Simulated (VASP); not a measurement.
# LiBe (Pm-3m) in VASP: further runs

Aim: see how the results for LiBe move with the level of theory and the settings. Levels: PBE, LDA, PBEsol. Tasks: relaxation of cell and atoms, single point.

All numbers are computed with VASP 6.6.1; they aren't measurements. Logs are shortened: lines on timing, memory, paths and dates and some standing lists are left out, and cuts for length are marked.

### 1 Starting point

It takes space group Pm-3m (No. 221, cubic). Conventional cell: a = 2.811 Å, b = 2.811 Å, c = 2.811 Å, α = 90.00°, β = 90.00°, γ = 90.00°. Around Be (site symmetry m-3m) lie 8 Li at 2.43 Å. Li (site symmetry m-3m) has 8 Be at 2.43 Å as nearest neighbours.

The cell comes from a database or a generator and needn't be the stable form of this composition.

### 2 Relaxation of cell and atoms, PBE, target pressure 30 GPa, at which the enthalpy is minimised

INCAR reads:

```
  PREC = Accurate
  ENCUT = 600
  EDIFF = 1E-7
  ISMEAR = -1
  SIGMA = 0.05
  LREAL = F
  LASPH = T
  NELM = 80
  ALGO = Normal
  ISIF = 3
  LWAVE = F
  LCHARG = F
  GGA = PE
  IBRION = 2
  NSW = 60
  EDIFFG = -0.01
  PSTRESS = 300.0
```

KPOINTS reads:

```
regular mesh
0
Gamma
  9 9 9
```

POSCAR reads:

```
LiBe
1.0
    2.8111530000      0.0000000000      0.0000000000
    0.0000000000      2.8111530000      0.0000000000
    0.0000000000      0.0000000000      2.8111530000
Be Li
1 1
Direct
    0.5000000000      0.5000000000      0.5000000000
    0.0000000000      0.0000000000      0.0000000000
```

Potentials or basis: VASP PAW PBE potentials, release 64 (Be, Li_sv).

Command:

```bash
$ cat potpaw_PBE.64/Be/POTCAR potpaw_PBE.64/Li_sv/POTCAR > POTCAR
$ mpirun -np 1 vasp_std > vasp.out
```

OUTCAR:

```text
PREC = Accurate
   ENCUT = 600
   EDIFF = 1E-7
   ISMEAR = -1
   LREAL = F
   LASPH = T
   NELM = 80
   ISIF = 3
   GGA = PE
   IBRION = 2
   NSW = 60
   EDIFFG = -0.01
   PSTRESS = 300.0

 ion  position               nearest neighbor table
   1  0.500  0.500  0.500-   2 2.43   2 2.43   2 2.43   2 2.43   2 2.43   2 2.43   2 2.43   2 2.43

   2  0.000  0.000  0.000-   1 2.43   1 2.43   1 2.43   1 2.43   1 2.43   1 2.43   1 2.43   1 2.43

  LATTYP: Found a simple cubic cell.
 ALAT       =     2.8111530000

  Lattice vectors:

 A1 = (   2.8111530000,   0.0000000000,   0.0000000000)
 A2 = (   0.0000000000,   2.8111530000,   0.0000000000)
 A3 = (   0.0000000000,   0.0000000000,   2.8111530000)

Analysis of symmetry for initial positions (statically):
=====================================================================
 Subroutine PRICEL returns:
 Original cell was already a primitive cell.

 Routine SETGRP: Setting up the symmetry group for a
 simple cubic supercell.

 Subroutine GETGRP returns: Found 48 space group operations
 (whereof 48 operations were pure point group operations)
 out of a pool of 48 trial point group operations.

The static configuration has the point symmetry O_h .

Analysis of symmetry for dynamics (positions and initial velocities):
=====================================================================
 Subroutine PRICEL returns:
 Original cell was already a primitive cell.

 Routine SETGRP: Setting up the symmetry group for a
 simple cubic supercell.

 Subroutine GETGRP returns: Found 48 space group operations
 (whereof 48 operations were pure point group operations)
 out of a pool of 48 trial point group operations.

The dynamic configuration has the point symmetry O_h .

 Subroutine INISYM returns: Found 48 space group operations
 (whereof 48 operations are pure point group operations),
 and found     1 'primitive' translations

----------------------------------------------------------------------------------------

                                     Primitive cell

  volume of cell :      22.2154

  direct lattice vectors                    reciprocal lattice vectors
     2.811153000  0.000000000  0.000000000     0.355725925  0.000000000  0.000000000
     0.000000000  2.811153000  0.000000000     0.000000000  0.355725925  0.000000000
     0.000000000  0.000000000  2.811153000     0.000000000  0.000000000  0.355725925

  length of vectors
     2.811153000  2.811153000  2.811153000     0.355725925  0.355725925  0.355725925

  position of ions in fractional coordinates (direct lattice)
     0.500000000  0.500000000  0.500000000
[... 62 lines left out ...]
   total plane-waves  NPLWV =  13824
   dimension x,y,z NGX =    24 NGY =   24 NGZ =   24
   dimension x,y,z NGXF=    48 NGYF=   48 NGZF=   48
   ions per type =               1   1
   NGX,Y,Z   is equivalent  to a cutoff of  14.19, 14.19, 14.19 a.u.
   NGXF,Y,Z  is equivalent  to a cutoff of  28.39, 28.39, 28.39 a.u.
 SYSTEM =  unknown system
   PREC   = accura    normal or accurate (medium, high low for compatibility)
   ISTART =      0    job   : 0-new  1-cont  2-samecut
   ICHARG =      2    charge: 1-file 2-atom 10-const
   ISPIN  =      1    spin polarized calculation?
   LNONCOLLINEAR =      F non collinear calculations
   LSORBIT =      F    spin-orbit coupling
   LASPH  =      T    aspherical Exc in radial PAW
   ENCUT  =  600.0 eV  44.10 Ry    6.64 a.u.   5.61  5.61  5.61*2*pi/ulx,y,z
   NELM   =     80;   NELMIN=  2; NELMDL= -5     # of ELM steps
   EDIFF  = 0.1E-06   stopping-criterion for ELM
   LREAL  =      F    real-space projection
   EDIFFG = -.1E-01   stopping-criterion for IOM
   NSW    =     60    number of steps for IOM
   IBRION =      2    ionic relax: 0-MD 1-quasi-New 2-CG
   NFREE  =      1    steps in history (QN), initial steepest desc. (CG)
   ISIF   =      3    stress and relaxation
   ISYM   =      2    0-nonsym 1-usesym 2-fastsym
   POTIM  = 0.5000    time-step for ionic-motion
   TEBEG  =    0.0;   TEEND  =   0.0 temperature during run
   PSTRESS=  300.0 pullay stress
   NELECT =       5.0000    total number of electrons
   NUPDOWN=      -1.0000    fix difference up-down
   EMIN   =  10.00;   EMAX   =-10.00  energy-range for DOS
   EFERMI =   0.00;   METHOD = LEGACY
   ISMEAR =    -1;   SIGMA  =   0.05  broadening in eV -4-tet -1-fermi 0-gaus
   EFERMI_NEDOS =   21; number of points for ismear=-14 and -15
   IALGO  =     38    algorithm
   IMIX   =      4    mixing-type and parameters
     AMIX     =   0.40;   BMIX     =  1.00
     AMIX_MAG =   1.60;   BMIX_MAG =  1.00
  volume/ion in A,a.u.               =      11.11        74.96
  Fermi-wavevector in a.u.,A,eV,Ry     =   0.995819  1.881825 13.492288  0.991655
  Thomas-Fermi vector in A             =   2.127865
   LORBIT       =      0    0 simple, 1 ext, 2 COOP (PROOUT), +10 PAW based schemes
   GGA     = PE    functional components
   LHFCALC =     F    Hartree Fock is set to
   AEXX    =    0.0000 exact exchange contribution
   IVDW    =     0    specifies the selected vdW correction
   LEPSILON=     F    determine dielectric tensor
   LRPA    =     F    only Hartree local field effects (RPA)
 conjugate gradient relaxation of ions
 non-spin polarized calculation
  energy-cutoff  :      600.00
  volume of cell :       22.22
 maximum number of plane-waves:       751
 NGX is ok and might be reduce to    24
   NGX = 11   NGY = 11   NGZ = 11

--------------------------------------- Ionic step        1  -------------------------------------------

 number of electron       5.0000006 magnetization

 Free energy of the ion-electron system (eV)
  ---------------------------------------------------
  ext. energy  EPLUGINS =         0.00000000
  ---------------------------------------------------
  free energy    TOTEN  =        -4.91883793 eV

  energy without entropy =       -4.90923640  energy(sigma->0) =       -4.91403716

 E-fermi :   2.9578     XC(G=0):  -9.1541

 val. band max:        2.9556915993   @ k =   0.3333   0.1111   0.1111
 cond. band min:       2.9873697274   @ k =   0.4444   0.4444   0.3333
 fundamental gap:      0.0316781280
 Fermi energy:         2.9577621140

 k-point     1 :       0.0000    0.0000    0.0000
  band No.  band energies     occupation
      1     -41.7525      2.00000
      2      -3.6013      2.00000
      3       9.0852      0.00000
      4       9.0852      0.00000
      5       9.0852      0.00000
      6      13.6205      0.00000
[... 358 lines left out ...]
--------------------------------------- Ionic step        5  -------------------------------------------

 number of electron       5.0000001 magnetization

 Free energy of the ion-electron system (eV)
  ---------------------------------------------------
  ext. energy  EPLUGINS =         0.00000000
  ---------------------------------------------------
  free energy    TOTEN  =        -4.45563722 eV

  energy without entropy =       -4.44642135  energy(sigma->0) =       -4.45102928

 E-fermi :   4.8999     XC(G=0): -10.2253

 val. band max:        4.8587730461   @ k =   0.3333   0.1111   0.0000
 cond. band min:       4.9631052457   @ k =   0.4444   0.4444   0.3333
 fundamental gap:      0.1043321995
 Fermi energy:         4.8998623481

 k-point     1 :       0.0000    0.0000    0.0000
  band No.  band energies     occupation
      1     -39.4822      2.00000
      2      -2.3395      2.00000
      3      12.7045      0.00000
      4      12.7045      0.00000
      5      12.7045      0.00000
      6      17.6873      0.00000
[... 240 lines left out ...]
  energy  without entropy=       -4.4464213539  energy(sigma->0) =       -4.45102928

  enthalpy is  TOTEN    =        -1.4760725203 eV   P V=        2.9795646952

 reached required accuracy - stopping structural energy minimisation
```

CONTCAR:

```text
LiBe
   1.00000000000000
     2.5152474407818901   -0.0000000000000000   -0.0000000000000000
    -0.0000000000000000    2.5152474407818901    0.0000000000000000
     0.0000000000000000   -0.0000000000000000    2.5152474407818901
  Be              Li
     1     1
Direct
     0.5000000000000000    0.5000000000000000    0.5000000000000000
     0.0000000000000000    1.0000000000000000    0.0000000000000000

  0.00000000E+00  0.00000000E+00  0.00000000E+00
  0.00000000E+00  0.00000000E+00  0.00000000E+00
```

Wall time 18 s (1 thread of Intel Xeon 6975P-C, shared host); peak memory 0.14 GiB.

What came out:

```yaml
Free_energy: -4.4556 eV
Relaxed_volume: 7.96 Å³/atom
Relaxed_cell: a = 2.515 Å, b = 2.515 Å, c = 2.515 Å, α = 90.00°, β = 90.00°, γ = 90.00°
Space_group_after_relaxing_to_0.05_Å: Pm-3m (No. 221)
Energy_change_on_relaxing_the_enthalpy_is_what_falls: +231.6 meV/atom
Ionic_steps: 5
Pressure_after_relaxing: 30.0 GPa
Band_gap_on_the_k_mesh: none (metal or under the smearing width)
```

The path:
| step | energy change (eV) | largest force (eV/Å) | pressure (GPa) | volume (Å³) |
| --- | --- | --- | --- | --- |
| 1 | 0.0000 | 0.0000 | 0.29 | 22.22 |
| 2 | 0.4067 | 0.0000 | 27.27 | 16.23 |
| 3 | 0.4582 | 0.0000 | 29.74 | 15.94 |
| 4 | 0.4792 | 0.0000 | 30.74 | 15.83 |
| 5 | 0.4632 | 0.0000 | 29.97 | 15.91 |

Final structure:
```yaml
crystal:
  lattice:
    - [2.51525, 0.00000, 0.00000]
    - [0.00000, 2.51525, 0.00000]
    - [0.00000, 0.00000, 2.51525]
  atoms:
    - { symbol: Be, position: [0.50000, 0.50000, 0.50000] }
    - { symbol: Li, position: [0.00000, 0.00000, 0.00000] }
```

Levels at points of the mesh, in eV from the Fermi level:
| k point | band 1 | band 2 | band 3 | band 4 | band 5 |
| --- | --- | --- | --- | --- | --- |
| (0.00, 0.00, 0.00) | -44.38 | -7.24 | 7.80 | 7.80 | 7.80 |

Caveat: the cutoff is under 1.25 times the usual one of these potentials, so pressure, stress and relaxed cells hold a basis-set (Pulay) error; the cell is relaxed towards a set pressure, so the enthalpy falls and the energy may rise; the volume moved by over 15 % at a fixed basis, so the end points are rough.

### 3 Single point, LDA

INCAR reads:

```
  PREC = Accurate
  ENCUT = 520
  EDIFF = 1E-7
  ISMEAR = -1
  SIGMA = 0.05
  LREAL = False
  LASPH = True
  NELM = 80
  ALGO = Fast
  ISIF = 2
  LWAVE = False
  LCHARG = True
  GGA = CA
  LELF = True
  LVHAR = True
  NBANDS = 10
```

KPOINTS reads:

```
Automatic mesh
0
Gamma
  9 9 9
```

POSCAR is that of step 2.

Potentials or basis: VASP PAW LDA potentials, release 64 (Be, Li_sv).

Command:

```bash
$ cat potpaw_LDA.64/Be/POTCAR potpaw_LDA.64/Li_sv/POTCAR > POTCAR
$ mpirun -np 1 vasp_std > vasp.out
```

It took 11 s on 1 thread of Intel Xeon 8259CL, shared host; peak memory 0.12 GiB.

It converged, with:

- Free energy: -5.5154 eV
- Band gap on the k mesh: none (metal or under the smearing width)

Levels at points of the mesh, in eV from the Fermi level:
| k point | band 1 | band 2 | band 3 | band 4 | band 5 |
| --- | --- | --- | --- | --- | --- |
| (0.00, 0.00, 0.00) | -43.83 | -6.44 | 6.02 | 6.02 | 6.02 |

Caveat: the cutoff is under 1.25 times the usual one of these potentials, so pressure, stress and relaxed cells hold a basis-set (Pulay) error.

(Continued in part 2 of 2.)
